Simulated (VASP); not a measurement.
# Na2TiSi4O11 (I4/m) in VASP: electric field gradients with r2SCAN

Aim: the electric field gradients of Na2TiSi4O11 with r2SCAN.

Program: VASP 6.6.1. These are calculated values, not measurements. Logs are shortened: lines on timing, memory, paths and dates and some standing lists are left out, and cuts for length are marked.

### 1 The cell of the first run

Symmetry: I4/m, No. 87, tetragonal system. Conventional cell: a = 10.886 Å, b = 10.886 Å, c = 7.901 Å, α = 90.00°, β = 90.00°, γ = 90.00°. Na (site symmetry m) has 7 O at 2.38 to 2.71 Å and 2 Ti at 3.19 Å and 2 Si at 3.21 Å within 3.3 Å. Ti (site symmetry 4) has 6 O at 1.93 to 2.02 Å within 2.6 Å. Si (site symmetry 1) has 4 O at 1.60 to 1.65 Å within 2.1 Å. Within 2.1 Å of O (site symmetry 1) lie 1 Si at 1.60 Å and 1 Ti at 2.02 Å. O (site symmetry 1) has 2 Si at 1.65 Å within 2.2 Å. O (site symmetry m) has 2 Si at 1.63 Å within 2.2 Å. O (site symmetry 4/m) has 2 Ti at 2.02 Å and 4 Na at 2.46 Å and 8 O at 2.71 Å within 2.8 Å. Within 2.6 Å of O (site symmetry 4/m) lie 2 Ti at 1.93 Å.

### 2 Electric field gradients, r2SCAN

File POSCAR:

```
Na2TiSi4O11
1.0
   -5.4431020000      5.4431020000      3.9506770000
    5.4431020000     -5.4431020000      3.9506770000
    5.4431020000      5.4431020000     -3.9506770000
Na Ti Si O
4 2 8 22
Direct
    0.3661400000      0.3174160000      0.6835560000
    0.3174160000      0.6338600000      0.9512760000
    0.6338600000      0.6825840000      0.3164440000
    0.6825840000      0.3661400000      0.0487240000
    0.7562230000      0.7562230000      0.0000000000
    0.2437770000      0.2437770000      0.0000000000
    0.4989630000      0.7953720000      0.6793260000
    0.5010370000      0.2046280000      0.3206740000
    0.2046280000      0.8839540000      0.7035910000
    0.8839540000      0.1803630000      0.6793260000
    0.1803630000      0.5010370000      0.2964090000
    0.8196370000      0.4989630000      0.7035910000
    0.1160460000      0.8196370000      0.3206740000
    0.7953720000      0.1160460000      0.2964090000
    0.5539490000      0.6819210000      0.7730210000
    0.4082810000      0.6775910000      0.4663940000
    0.4460510000      0.3180790000      0.2269790000
    0.0581130000      0.5917190000      0.2693100000
    0.2190720000      0.4460510000      0.1279720000
    0.3039310000      0.9578630000      0.2617940000
    0.7809280000      0.5539490000      0.8720280000
    0.3180790000      0.0911000000      0.8720280000
    0.6775910000      0.2111970000      0.2693100000
    0.3224090000      0.7888030000      0.7306900000
    0.6960690000      0.0421370000      0.7382060000
    0.0421370000      0.3039310000      0.3460680000
    0.5000000000      0.5000000000      0.0000000000
    0.7888030000      0.0581130000      0.4663940000
    0.2111970000      0.9418870000      0.5336060000
    0.9089000000      0.7809280000      0.2269790000
    0.0911000000      0.2190720000      0.7730210000
    0.9578630000      0.6960690000      0.6539320000
    0.6819210000      0.9089000000      0.1279720000
    0.5917190000      0.3224090000      0.5336060000
    0.0000000000      0.0000000000      0.0000000000
    0.9418870000      0.4082810000      0.7306900000
```

File INCAR.step1:

```
PREC = Accurate
ENCUT = 520
ISMEAR = -1
SIGMA = 0.02
LREAL = Auto
LASPH = True
NELM = 100
NBANDS = 132
GGA = PE
ALGO = Normal
EDIFF = 1E-4
LWAVE = True
LCHARG = False
```

File INCAR.step2:

```
PREC = Accurate
ENCUT = 520
EDIFF = 1E-8
ISMEAR = -1
SIGMA = 0.02
LREAL = Auto
LASPH = True
NELM = 100
ALGO = Normal
ISIF = 2
LWAVE = False
LCHARG = False
METAGGA = R2SCAN
LMIXTAU = True
LEFG = True
NBANDS = 132
ISTART = 1
```

File KPOINTS:

```
Automatic mesh
0
Gamma
  3 3 3
```

Potentials or basis: VASP PAW PBE potentials, release 64 (Na_pv, Ti_sv, Si, O).

Launch:

```sh
$ cat potpaw_PBE.64/Na_pv/POTCAR potpaw_PBE.64/Ti_sv/POTCAR potpaw_PBE.64/Si/POTCAR potpaw_PBE.64/O/POTCAR > POTCAR
$ cp INCAR.step1 INCAR
$ mpirun -np 1 vasp_std > vasp.out
$ cp INCAR.step2 INCAR
$ mpirun -np 1 vasp_std > vasp.out
```

OUTCAR:

```text
PREC = Accurate
   ENCUT = 520
   EDIFF = 1E-8
   ISMEAR = -1
   LREAL = Auto
   LASPH = True
   NELM = 100
   ISIF = 2
   METAGGA = R2SCAN
   ISTART = 1

 ion  position               nearest neighbor table
   1  0.366  0.317  0.684-  15 2.38  31 2.38
   2  0.317  0.634  0.951-  33 2.38  19 2.38
   3  0.634  0.683  0.316-  17 2.38  30 2.38
   4  0.683  0.366  0.049-  22 2.38  21 2.38
   5  0.756  0.756  0.000-  35 1.93  21 2.02  30 2.02  33 2.02  15 2.02  27 2.02
   6  0.244  0.244  0.000-  35 1.93  19 2.02  22 2.02  31 2.02  17 2.02  27 2.02
   7  0.499  0.795  0.679-  15 1.60  25 1.63  24 1.65  16 1.65  10 3.04   9 3.09  11 3.09
   8  0.501  0.205  0.321-  17 1.60  20 1.63  23 1.65  34 1.65  13 3.04  12 3.09  14 3.09
   9  0.205  0.884  0.704-  22 1.60  32 1.63  29 1.65  24 1.65  12 3.04   7 3.09  13 3.09
  10  0.884  0.180  0.679-  31 1.60  25 1.63  36 1.65  28 1.65   7 3.04  12 3.09  14 3.09
  11  0.180  0.501  0.296-  19 1.60  26 1.63  16 1.65  18 1.65  14 3.04  13 3.09   7 3.09
  12  0.820  0.499  0.704-  21 1.60  32 1.63  34 1.65  36 1.65   9 3.04   8 3.09  10 3.09
  13  0.116  0.820  0.321-  30 1.60  20 1.63  18 1.65  29 1.65   8 3.04   9 3.09  11 3.09
  14  0.795  0.116  0.296-  33 1.60  26 1.63  28 1.65  23 1.65  11 3.04  10 3.09   8 3.09
  15  0.554  0.682  0.773-   7 1.60   5 2.02   1 2.38
  16  0.408  0.678  0.466-  11 1.65   7 1.65
  17  0.446  0.318  0.227-   8 1.60   6 2.02   3 2.38
  18  0.058  0.592  0.269-  13 1.65  11 1.65
  19  0.219  0.446  0.128-  11 1.60   6 2.02   2 2.38
  20  0.304  0.958  0.262-   8 1.63  13 1.63
  21  0.781  0.554  0.872-  12 1.60   5 2.02   4 2.38
  22  0.318  0.091  0.872-   9 1.60   6 2.02   4 2.38
  23  0.678  0.211  0.269-   8 1.65  14 1.65
  24  0.322  0.789  0.731-   7 1.65   9 1.65
  25  0.696  0.042  0.738-   7 1.63  10 1.63
  26  0.042  0.304  0.346-  14 1.63  11 1.63
  27  0.500  0.500  0.000-   5 2.02   6 2.02
  28  0.789  0.058  0.466-  14 1.65  10 1.65
  29  0.211  0.942  0.534-   9 1.65  13 1.65
  30  0.909  0.781  0.227-  13 1.60   5 2.02   3 2.38
  31  0.091  0.219  0.773-  10 1.60   6 2.02   1 2.38
  32  0.958  0.696  0.654-   9 1.63  12 1.63
  33  0.682  0.909  0.128-  14 1.60   5 2.02   2 2.38
  34  0.592  0.322  0.534-  12 1.65   8 1.65
  35  0.000  0.000  0.000-   5 1.93   6 1.93
  36  0.942  0.408  0.731-  10 1.65  12 1.65

  LATTYP: Found a body centered tetragonal cell.
 ALAT       =    10.8862040000
 C/A-ratio  =     0.7258135159

  Lattice vectors:

 A1 = (  -5.4431020000,   5.4431020000,   3.9506770000)
 A2 = (   5.4431020000,  -5.4431020000,   3.9506770000)
 A3 = (   5.4431020000,   5.4431020000,  -3.9506770000)

Analysis of symmetry for initial positions (statically):
=====================================================================
 Subroutine PRICEL returns:
 Original cell was already a primitive cell.

 Routine SETGRP: Setting up the symmetry group for a
 body centered tetragonal supercell.

 Subroutine GETGRP returns: Found  8 space group operations
 (whereof  8 operations were pure point group operations)
 out of a pool of 16 trial point group operations.

The static configuration has the point symmetry C_4h.

Analysis of symmetry for dynamics (positions and initial velocities):
=====================================================================
 Subroutine PRICEL returns:
 Original cell was already a primitive cell.

 Routine SETGRP: Setting up the symmetry group for a
 body centered tetragonal supercell.

 Subroutine GETGRP returns: Found  8 space group operations
 (whereof  8 operations were pure point group operations)
 out of a pool of 16 trial point group operations.

The dynamic configuration has the point symmetry C_4h.

 Subroutine INISYM returns: Found  8 space group operations
 (whereof  8 operations are pure point group operations),
 and found     1 'primitive' translations

----------------------------------------------------------------------------------------

                                     Primitive cell

[... 135 lines left out ...]
   LSORBIT =      F    spin-orbit coupling
   LASPH  =      T    aspherical Exc in radial PAW
   ENCUT  =  520.0 eV  38.22 Ry    6.18 a.u.  16.09 16.09 16.09*2*pi/ulx,y,z
   NELM   =    100;   NELMIN=  2; NELMDL=  0     # of ELM steps
   EDIFF  = 0.1E-07   stopping-criterion for ELM
   LREAL  =      T    real-space projection
   EDIFFG = 0.1E-06   stopping-criterion for IOM
   NSW    =      0    number of steps for IOM
   IBRION =     -1    ionic relax: 0-MD 1-quasi-New 2-CG
   NFREE  =      0    steps in history (QN), initial steepest desc. (CG)
   ISIF   =      2    stress and relaxation
   ISYM   =      2    0-nonsym 1-usesym 2-fastsym
   POTIM  = 0.5000    time-step for ionic-motion
   TEBEG  =    0.0;   TEEND  =   0.0 temperature during run
   PSTRESS=    0.0 pullay stress
   NELECT =     216.0000    total number of electrons
   NUPDOWN=      -1.0000    fix difference up-down
   EMIN   =  10.00;   EMAX   =-10.00  energy-range for DOS
   EFERMI =   0.00;   METHOD = LEGACY
   ISMEAR =    -1;   SIGMA  =   0.02  broadening in eV -4-tet -1-fermi 0-gaus
   EFERMI_NEDOS =   21; number of points for ismear=-14 and -15
   IALGO  =     38    algorithm
   IMIX   =      4    mixing-type and parameters
     AMIX     =   0.40;   BMIX     =  1.00
     AMIX_MAG =   1.60;   BMIX_MAG =  1.00
  volume/ion in A,a.u.               =      13.01        87.76
  Fermi-wavevector in a.u.,A,eV,Ry     =   1.264983  2.390471 21.771788  1.600181
  Thomas-Fermi vector in A             =   2.398260
   LORBIT       =      0    0 simple, 1 ext, 2 COOP (PROOUT), +10 PAW based schemes
   METAGGA = R2SCAN    functional components
   LHFCALC =     F    Hartree Fock is set to
   AEXX    =    0.0000 exact exchange contribution
   IVDW    =     0    specifies the selected vdW correction
   LEPSILON=     F    determine dielectric tensor
   LRPA    =     F    only Hartree local field effects (RPA)
 non-spin polarized calculation
  energy-cutoff  :      520.00
  volume of cell :      468.19
 maximum number of plane-waves:     12626
   NGX = 33   NGY = 33   NGZ = 33

 number of electron     216.0000004 magnetization

 Free energy of the ion-electron system (eV)
  ---------------------------------------------------
  ext. energy  EPLUGINS =         0.00000000
  ---------------------------------------------------
  free energy    TOTEN  =      -347.55167715 eV

  energy without entropy =     -347.55167715  energy(sigma->0) =     -347.55167715

 E-fermi :   2.2107     XC(G=0):  -9.7530

 val. band max:        1.7074572675   @ k =  -0.3333   0.3333   0.0000
 cond. band min:       4.8270321881   @ k =  -0.3333   0.3333   0.3333
 fundamental gap:      3.1195749206
 Fermi energy:         2.2107225581

 k-point     1 :       0.0000    0.0000    0.0000
  band No.  band energies     occupation
      1     -57.2390      2.00000
      2     -57.2377      2.00000
      3     -32.4376      2.00000
      4     -32.4376      2.00000
      5     -32.4354      2.00000
      6     -32.4354      2.00000
[... 727 lines left out ...]
    119       8.3504      0.00000
    120       8.3504      0.00000
 [bands above 120 left out]

------------------------ aborting loop because EDIFF is reached ----------------------------------------

  FORCE on cell =-STRESS in cart. coord.  units (eV):
  Direction    XX          YY          ZZ          XY          YZ          ZX
  --------------------------------------------------------------------------------------
  -------------------------------------------------------------------------------------
  Total      -14.0739739    -14.0739739    -14.4694405     -0.0000858     -0.0000000      0.0000000
  in kB      -48.1618171    -48.1618171    -49.5151226     -0.0002935     -0.0000000      0.0000000
  external PRESSURE =     -48.6129189 kB  Pullay stress =       0.0000000 kB

 VOLUME and BASIS-vectors are now :
 -----------------------------------------------------------------------------
  energy-cutoff  :      520.00
  volume of cell :      468.19
      direct lattice vectors                 reciprocal lattice vectors
    -5.443102000  5.443102000  3.950677000     0.000000000  0.091859385  0.126560587
     5.443102000 -5.443102000  3.950677000     0.091859385  0.000000000  0.126560587
     5.443102000  5.443102000 -3.950677000     0.091859385  0.091859385  0.000000000

 POSITION                                       TOTAL-FORCE (eV/Angst)
 -----------------------------------------------------------------------------------
      3.45546      3.98587      0.00000         0.070492      0.119293      0.000000
      6.90033      3.45546      0.00000        -0.119293      0.070492     -0.000000
      1.98765      1.45723      3.95068        -0.070492     -0.119293      0.000000
     -1.45723      1.98765      3.95068         0.119293     -0.070492      0.000000
      0.00000      0.00000      5.97519        -0.000000     -0.000000     -0.112780
      0.00000      0.00000      1.92617        -0.000000     -0.000000      0.112780
[... 28 lines left out ...]
      0.00000      0.00000      0.00000         0.000000     -0.000000      0.000000
      1.07275      6.88169      2.44736        -0.091281     -0.173001     -0.214734
 -----------------------------------------------------------------------------------
    total drift:                                0.000000      0.000000     -0.000000

  FREE ENERGIE OF THE ION-ELECTRON SYSTEM (eV)
  ---------------------------------------------------
  free  energy   TOTEN  =      -347.5516771477 eV

  energy  without entropy=     -347.5516771476  energy(sigma->0) =     -347.55167715

 Electric field gradients (V/A^2)
---------------------------------------------------------------------
 ion       V_xx      V_yy      V_zz      V_xy      V_xz      V_yz
---------------------------------------------------------------------
   1      -6.790    11.693    -4.903     0.510     0.000     0.001
   2      11.693    -6.790    -4.904    -0.507     0.002     0.001
   3      -6.790    11.693    -4.903     0.510     0.000     0.001
   4      11.693    -6.790    -4.904    -0.507     0.002     0.001
   5      21.075    21.075   -42.150     0.001     0.001     0.001
   6      21.075    21.075   -42.150     0.001     0.001     0.001
[... 28 lines left out ...]
  35      -4.509    -4.509     9.018    -0.005    -0.005    -0.005
  36      20.463    12.498   -32.961   -58.126    35.735    -9.682
---------------------------------------------------------------------

 Electric field gradients after diagonalization (V/A^2)
 (convention: |V_zz| > |V_xx| > |V_yy|)
----------------------------------------------------------------------
 ion       V_xx      V_yy      V_zz     asymmetry (V_yy - V_xx)/ V_zz
----------------------------------------------------------------------
   1      -6.804    -4.903    11.707       0.162
   2      -6.804    -4.904    11.707       0.162
   3      -6.804    -4.903    11.707       0.162
   4      -6.804    -4.904    11.707       0.162
   5      21.076    21.074   -42.150       0.000
   6      21.076    21.074   -42.150       0.000
[... 28 lines left out ...]
  35      -4.514    -4.505     9.018       0.001
  36     -58.702   -25.381    84.083       0.396
----------------------------------------------------------------------

           NMR quadrupolar parameters

 Cq : quadrupolar parameter    Cq=e*Q*V_zz/h
 eta: asymmetry parameters     (V_yy - V_xx)/ V_zz
 Q  : nuclear electric quadrupole moment in mb (millibarn)
----------------------------------------------------------------------
 ion       Cq(MHz)       eta       Q (mb)
----------------------------------------------------------------------
   1       0.028       0.162       1.000
   2       0.028       0.162       1.000
   3       0.028       0.162       1.000
   4       0.028       0.162       1.000
   5      -0.102       0.000       1.000
   6      -0.102       0.000       1.000
[... 28 lines left out ...]
  35       0.022       0.001       1.000
  36       0.203       0.396       1.000
----------------------------------------------------------------------
```

Wall time 35 min (1 thread of Intel Xeon 6975P-C (Granite Rapids), shared host); peak memory 0.83 GiB.

What came out:

* Free energy: -347.5517 eV
* Pressure: -4.9 GPa
* Largest force: 0.316 eV/Å
* Band gap on the k mesh: 3.12 eV
* Largest electric field gradient by atom: Na +11.7; Ti -42.1; Si -29.6; O +55.8, +84.1, +79.7, +39.5, +9.0 (each value once) V/Å²

Forces on the atoms (eV/Å):
```
Na   0.070  0.119  0.000
Na  -0.119  0.070  0.000
Na  -0.070 -0.119  0.000
Na   0.119 -0.070  0.000
Ti   0.000  0.000 -0.113
Ti   0.000  0.000  0.113
Si   0.055  0.025 -0.012
Si  -0.055 -0.025  0.012
Si   0.025 -0.055  0.012
Si   0.055  0.025  0.012
Si  -0.025  0.055  0.012
Si   0.025 -0.055 -0.012
Si  -0.055 -0.025 -0.012
Si  -0.025  0.055 -0.012
O    0.165 -0.224  0.151
O    0.173 -0.091 -0.215
O   -0.165  0.224 -0.151
O    0.091  0.173  0.215
O    0.224  0.165 -0.151
O    0.310  0.042  0.000
O   -0.224 -0.165  0.151
O   -0.224 -0.165 -0.151
O    0.091  0.173 -0.215
O   -0.091 -0.173  0.215
O   -0.310 -0.042  0.000
O    0.042 -0.310  0.000
O    0.000  0.000  0.000
O    0.173 -0.091  0.215
O   -0.173  0.091 -0.215
O   -0.165  0.224  0.151
O    0.165 -0.224 -0.151
O   -0.042  0.310  0.000
O    0.224  0.165  0.151
O   -0.173  0.091  0.215
O    0.000  0.000  0.000
O   -0.091 -0.173 -0.215
```

Electric field gradients, principal values (V/Å²):
| atom | least | middle | greatest (by size) |
| --- | --- | --- | --- |
| 1 Na | -4.903 | -6.804 | 11.707 |
| 2 Na | -4.904 | -6.804 | 11.707 |
| 3 Na | -4.903 | -6.804 | 11.707 |
| 4 Na | -4.904 | -6.804 | 11.707 |
| 5 Ti | 21.074 | 21.076 | -42.150 |
| 6 Ti | 21.074 | 21.076 | -42.150 |
| 7 Si | 10.371 | 19.279 | -29.650 |
| 8 Si | 10.371 | 19.279 | -29.650 |
| 9 Si | 10.371 | 19.279 | -29.650 |
| 10 Si | 10.371 | 19.279 | -29.650 |
| 11 Si | 10.371 | 19.279 | -29.650 |
| 12 Si | 10.371 | 19.279 | -29.650 |
| 13 Si | 10.371 | 19.279 | -29.650 |
| 14 Si | 10.371 | 19.279 | -29.650 |
| 15 O | -21.331 | -34.425 | 55.756 |
| 16 O | -25.381 | -58.701 | 84.081 |
| 17 O | -21.331 | -34.425 | 55.756 |
| 18 O | -25.381 | -58.702 | 84.083 |
| 19 O | -21.323 | -34.432 | 55.756 |
| 20 O | -21.932 | -57.745 | 79.677 |
| 21 O | -21.323 | -34.432 | 55.756 |
| 22 O | -21.327 | -34.427 | 55.753 |
| 23 O | -25.380 | -58.705 | 84.085 |
| 24 O | -25.380 | -58.705 | 84.085 |
| 25 O | -21.932 | -57.745 | 79.677 |
| 26 O | -21.932 | -57.745 | 79.678 |
| 27 O | -19.739 | -19.749 | 39.488 |
| 28 O | -25.381 | -58.702 | 84.083 |
| 29 O | -25.381 | -58.702 | 84.083 |
| 30 O | -21.325 | -34.429 | 55.754 |
| 31 O | -21.325 | -34.429 | 55.754 |
| 32 O | -21.932 | -57.745 | 79.678 |
| 33 O | -21.327 | -34.427 | 55.753 |
| 34 O | -25.381 | -58.701 | 84.081 |
| 35 O | -4.505 | -4.514 | 9.018 |
| 36 O | -25.381 | -58.702 | 84.083 |

Caveat: the cell stands under tension; without QUAD_EFG the Cq values of the log hold for a quadrupole moment of 1 mb, not for the nuclei; the PAW data sets were made with another functional, which shifts forces and pressure a little.
